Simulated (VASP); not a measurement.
# TlS (Pm-3m) in VASP: RPA correlation energy with PBE

Aim: the RPA correlation energy of TlS with PBE.

Everything below comes from runs of VASP 6.6.1. Logs are shortened: lines on timing, memory, paths and dates and some standing lists are left out, and cuts for length are marked.

### 1 The undisturbed crystal

Symmetry: Pm-3m, No. 221, cubic system. Conventional cell: a = 3.596 Å, b = 3.596 Å, c = 3.596 Å, α = 90.00°, β = 90.00°, γ = 90.00°. Tl (site symmetry m-3m) is surrounded by 8 S at 3.11 Å. S (site symmetry m-3m) has 8 Tl at 3.11 Å as nearest neighbours.

The cell comes from a database or a generator and needn't be the stable form of this composition.

### 2 RPA correlation energy, PBE (volume scaled by 1.04)

The input, POSCAR:

```
TlS
1.0
    3.6429514130      0.0000000000      0.0000000000
    0.0000000000      3.6429514130      0.0000000000
    0.0000000000      0.0000000000      3.6429514130
Tl S
1 1
Direct
    0.5000000000      0.5000000000      0.5000000000
    0.0000000000      0.0000000000      0.0000000000
```

The input, INCAR.step1:

```
PREC     = Accurate       # precision mode
ENCUT    = 400            # plane-wave cutoff, eV
EDIFF    = 1E-8           # SCF threshold, eV
ISMEAR   = 0              # smearing method
SIGMA    = 0.05           # smearing width, eV
LREAL    = F              # projectors in reciprocal space
LASPH    = T              # aspherical terms in the spheres
NELM     = 60             # most SCF steps
ALGO     = Normal         # electronic algorithm
LWAVE    = T              # write WAVECAR
LCHARG   = F              # write CHGCAR
GGA      = PE             # functional
```

The input, INCAR.step2:

```
PREC     = Accurate       # precision mode
ENCUT    = 400            # plane-wave cutoff, eV
EDIFF    = 1E-8           # SCF threshold, eV
ISMEAR   = 0              # smearing method
SIGMA    = 0.05           # smearing width, eV
LREAL    = F              # projectors in reciprocal space
LASPH    = T              # aspherical terms in the spheres
NELM     = 1              # most SCF steps
ALGO     = EIGENVAL       # electronic algorithm
LWAVE    = F              # write WAVECAR
LCHARG   = F              # write CHGCAR
GGA      = PE             # functional
LHFCALC  = T              # exact exchange
AEXX     = 1.0            # exact-exchange fraction
ALDAC    = 0.0          
AGGAC    = 0.0          
ISTART   = 1            
PRECFOCK = Fast
```

The input, INCAR.step3:

```
PREC     = Accurate       # precision mode
ENCUT    = 400            # plane-wave cutoff, eV
EDIFF    = 1E-8           # SCF threshold, eV
ISMEAR   = 0              # smearing method
SIGMA    = 0.05           # smearing width, eV
LREAL    = F              # projectors in reciprocal space
LASPH    = T              # aspherical terms in the spheres
NELM     = 1              # most SCF steps
ALGO     = Exact          # electronic algorithm
LWAVE    = T              # write WAVECAR
LCHARG   = F              # write CHGCAR
GGA      = PE             # functional
NBANDS   = 912            # bands
LOPTICS  = T              # frequency-dependent dielectric function
ISTART   = 1
```

The input, INCAR.step4:

```
PREC     = Accurate       # precision mode
ENCUT    = 400            # plane-wave cutoff, eV
EDIFF    = 1E-8           # SCF threshold, eV
ISMEAR   = 0              # smearing method
SIGMA    = 0.05           # smearing width, eV
LREAL    = F              # projectors in reciprocal space
LASPH    = T              # aspherical terms in the spheres
NELM     = 60             # most SCF steps
ALGO     = ACFDT          # electronic algorithm
LWAVE    = F              # write WAVECAR
LCHARG   = F              # write CHGCAR
GGA      = PE             # functional
NBANDS   = 912            # bands
ENCUTGW  = 250            # cutoff of the response function
NOMEGA   = 8              # frequency points
ISTART   = 1            
PRECFOCK = Fast
```

The input, KPOINTS:

```
Automatic mesh
0
Gamma
  4 4 4
```

Potentials or basis: VASP PAW PBE potentials, release 64 (Tl_d_GW, S_GW).

Started as:

```sh
cat potpaw_PBE.64/Tl_d_GW/POTCAR potpaw_PBE.64/S_GW/POTCAR > POTCAR
cp INCAR.step1 INCAR
mpirun -np 1 vasp_std > vasp.out
cp INCAR.step2 INCAR
mpirun -np 1 vasp_std > vasp.out
cp INCAR.step3 INCAR
mpirun -np 1 vasp_std > vasp.out
cp INCAR.step4 INCAR
mpirun -np 1 vasp_std > vasp.out
```

OUTCAR:

```text
PREC = Accurate
   ENCUT = 400
   EDIFF = 1E-8
   ISMEAR = 0
   LREAL = F
   LASPH = T
   NELM = 60
   GGA = PE
   ENCUTGW = 250
   ISTART = 1
   PRECFOCK = Fast

 ion  position               nearest neighbor table
   1  0.500  0.500  0.500-
   2  0.000  0.000  0.000-

  LATTYP: Found a simple cubic cell.
 ALAT       =     3.6429514130

  Lattice vectors:

 A1 = (   3.6429514130,   0.0000000000,   0.0000000000)
 A2 = (   0.0000000000,   3.6429514130,   0.0000000000)
 A3 = (   0.0000000000,   0.0000000000,   3.6429514130)

Analysis of symmetry for initial positions (statically):
=====================================================================
 Subroutine PRICEL returns:
 Original cell was already a primitive cell.

 Routine SETGRP: Setting up the symmetry group for a
 simple cubic supercell.

 Subroutine GETGRP returns: Found 48 space group operations
 (whereof 48 operations were pure point group operations)
 out of a pool of 48 trial point group operations.

The static configuration has the point symmetry O_h .

Analysis of symmetry for dynamics (positions and initial velocities):
=====================================================================
 Subroutine PRICEL returns:
 Original cell was already a primitive cell.

 Routine SETGRP: Setting up the symmetry group for a
 simple cubic supercell.

 Subroutine GETGRP returns: Found 48 space group operations
 (whereof 48 operations were pure point group operations)
 out of a pool of 48 trial point group operations.

The dynamic configuration has the point symmetry O_h .

 Subroutine INISYM returns: Found 48 space group operations
 (whereof 48 operations are pure point group operations),
 and found     1 'primitive' translations

----------------------------------------------------------------------------------------

                                     Primitive cell

  volume of cell :      48.3460

  direct lattice vectors                    reciprocal lattice vectors
     3.642951413  0.000000000  0.000000000     0.274502700  0.000000000  0.000000000
     0.000000000  3.642951413  0.000000000     0.000000000  0.274502700  0.000000000
     0.000000000  0.000000000  3.642951413     0.000000000  0.000000000  0.274502700

  length of vectors
     3.642951413  3.642951413  3.642951413     0.274502700  0.274502700  0.274502700

  position of ions in fractional coordinates (direct lattice)
     0.500000000  0.500000000  0.500000000
     0.000000000  0.000000000  0.000000000

  ion indices of the primitive-cell ions
   primitive index   ion index
                 1           1
                 2           2

----------------------------------------------------------------------------------------

 KPOINTS: Automatic mesh

Automatic generation of k-mesh.
 Grid dimensions read from file:
 generate k-points for:    4    4    4

 Generating k-lattice:

  Cartesian coordinates                     Fractional coordinates (reciprocal lattice)
     0.068625675  0.000000000  0.000000000     0.250000000  0.000000000  0.000000000
     0.000000000  0.068625675  0.000000000     0.000000000  0.250000000  0.000000000
     0.000000000  0.000000000  0.068625675     0.000000000  0.000000000  0.250000000

  Length of vectors
     0.068625675  0.068625675  0.068625675

  Shift w.r.t. Gamma in fractional coordinates (k-lattice)
     0.000000000  0.000000000  0.000000000

 Subroutine IBZKPT returns following result:
 ===========================================

 Found     10 irreducible k-points:

 Following reciprocal coordinates:
            Coordinates               Weight
  0.000000  0.000000  0.000000      1.000000
  0.250000  0.000000  0.000000      6.000000
  0.500000  0.000000  0.000000      3.000000
  0.250000  0.250000  0.000000     12.000000
  0.500000  0.250000  0.000000     12.000000
  0.500000  0.500000  0.000000      3.000000
  0.250000  0.250000  0.250000      8.000000
  0.500000  0.250000  0.250000     12.000000
  0.500000  0.500000  0.250000      6.000000
  0.500000  0.500000  0.500000      1.000000
   k-points           NKPTS =     10   k-points in BZ     NKDIM =     64   number of bands    NBANDS=    912
   number of dos      NEDOS =    301   number of ions     NIONS =      2
   total plane-waves  NPLWV =  13824
   dimension x,y,z NGX =    24 NGY =   24 NGZ =   24
   dimension x,y,z NGXF=    48 NGYF=   48 NGZF=   48
   ions per type =               1   1
   NGX,Y,Z   is equivalent  to a cutoff of  10.95, 10.95, 10.95 a.u.
   NGXF,Y,Z  is equivalent  to a cutoff of  21.90, 21.90, 21.90 a.u.
 SYSTEM =  unknown system
   PREC   = accura    normal or accurate (medium, high low for compatibility)
   ISTART =      1    job   : 0-new  1-cont  2-samecut
   ICHARG =      0    charge: 1-file 2-atom 10-const
   ISPIN  =      1    spin polarized calculation?
   LNONCOLLINEAR =      F non collinear calculations
   LSORBIT =      F    spin-orbit coupling
   LASPH  =      T    aspherical Exc in radial PAW
   ENCUT  =  400.0 eV  29.40 Ry    5.42 a.u.   5.94  5.94  5.94*2*pi/ulx,y,z
   NELM   =     60;   NELMIN=  2; NELMDL=  0     # of ELM steps
   EDIFF  = 0.1E-07   stopping-criterion for ELM
   LREAL  =      F    real-space projection
   EDIFFG = 0.1E-06   stopping-criterion for IOM
   NSW    =      0    number of steps for IOM
   IBRION =     -1    ionic relax: 0-MD 1-quasi-New 2-CG
   NFREE  =      0    steps in history (QN), initial steepest desc. (CG)
   ISIF   =      0    stress and relaxation
   ISYM   =      3    0-nonsym 1-usesym 2-fastsym
   POTIM  = 0.5000    time-step for ionic-motion
   TEBEG  =    0.0;   TEEND  =   0.0 temperature during run
   PSTRESS=    0.0 pullay stress
   NELECT =      21.0000    total number of electrons
   NUPDOWN=      -1.0000    fix difference up-down
   EMIN   =  10.00;   EMAX   =-10.00  energy-range for DOS
   EFERMI =   0.00;   METHOD = LEGACY
   ISMEAR =     0;   SIGMA  =   0.05  broadening in eV -4-tet -1-fermi 0-gaus
   EFERMI_NEDOS =   21; number of points for ismear=-14 and -15
   IALGO  =     38    algorithm
   IMIX   =      4    mixing-type and parameters
     AMIX     =   0.40;   BMIX     =  1.00
     AMIX_MAG =   1.60;   BMIX_MAG =  1.00
  volume/ion in A,a.u.               =      24.17       163.13
  Fermi-wavevector in a.u.,A,eV,Ry     =   1.239827  2.342934 20.914493  1.537172
  Thomas-Fermi vector in A             =   2.374294
   LORBIT       =      0    0 simple, 1 ext, 2 COOP (PROOUT), +10 PAW based schemes
   GGA     = PE    functional components
   LHFCALC =     T    Hartree Fock is set to
   PRECFOCK=fast      Normal, Fast or Accurate (Low or Medium for compatibility)
   ENCUT4O =  -1.0   cutoff for four orbital integrals eV
   NKREDX  =     1    reduce k-point grid by
   NKREDY  =     1    reduce k-point grid by
   NKREDZ  =     1    reduce k-point grid by
   AEXX    =    1.0000 exact exchange contribution
   HFSCREEN=    0.0000 screening length (either q_TF or 0.3 A-1)
   HFSCREENC=   0.0000 screening length for correlation (either q_TF or 0.3 A-1)
   ENCUTFOCK=  -1.0 apply spherical cutoff to Coloumb kernel
   IVDW    =     0    specifies the selected vdW correction
   LEPSILON=     F    determine dielectric tensor
   LRPA    =     F    only Hartree local field effects (RPA)
   LRPAFORCE           =     F    calculate RPA forces
   ENCUTGW             = 250.0    cutoff for response function in eV
   ENCUTGWSOFT         = 200.0    soft cutoff for Coulomb kernel in GW response function in eV
   ENCUTLF             =  -1.0    cutoff for local field effects
   NELMGW              =     1    number of iterations in solving QP/BSE equation
   NELMHF              =     1    number of iterations in the inner HF iteration
   NKREDLFX            =     1    NKREDLFY  =   1   NKREDLFZ  =   1
 non-spin polarized calculation
 Gauss-broadening in eV      SIGMA  =   0.05
  energy-cutoff  :      400.00
  volume of cell :       48.35
 maximum number of plane-waves:       912
 NGX is ok and might be reduce to    24
  NGX = 14; NGY = 14; NGZ = 14
   NGX = 11   NGY = 11   NGZ = 11
 maximum number of plane-waves:       461

      cutoff energy     smooth cutoff   RPA   correlation   Hartree contr. to MP2
---------------------------------------------------------------------------------
            250.000           200.000      -26.7926201662      -53.1824366196
            238.095           190.476      -26.7182410779      -53.0988331934
            226.757           181.406      -26.6380328598      -53.0086819135
            215.959           172.768      -26.5511775767      -52.9110437943
            205.676           164.541      -26.4579895131      -52.8062416194
            195.882           156.705      -26.3577079632      -52.6933450444
            186.554           149.243      -26.2494462239      -52.5712844703
            177.670           142.136      -26.1340353935      -52.4407717273
  linear regression
  converged value                          -27.7780145870      -54.2920892777
```

It took 63 min on 1 thread of Intel Xeon Platinum 8259CL at 2.50GHz (Skylake/Cascade Lake), shared host; peak memory 1.1 GiB.

What came out:

```
Band gap on the k mesh, mean-field level : none (metal or under the smearing width)
RPA correlation energy                   : -13.889 eV/atom
RPA total energy per cell                : -39.335 eV
RPA correlation energy per cell          : -27.778 eV
```

Caveat: the k mesh is coarse (spacing up to 0.43 Å⁻¹), so the values aren't converged; the ground state has no gap, which makes the many-body step unreliable.
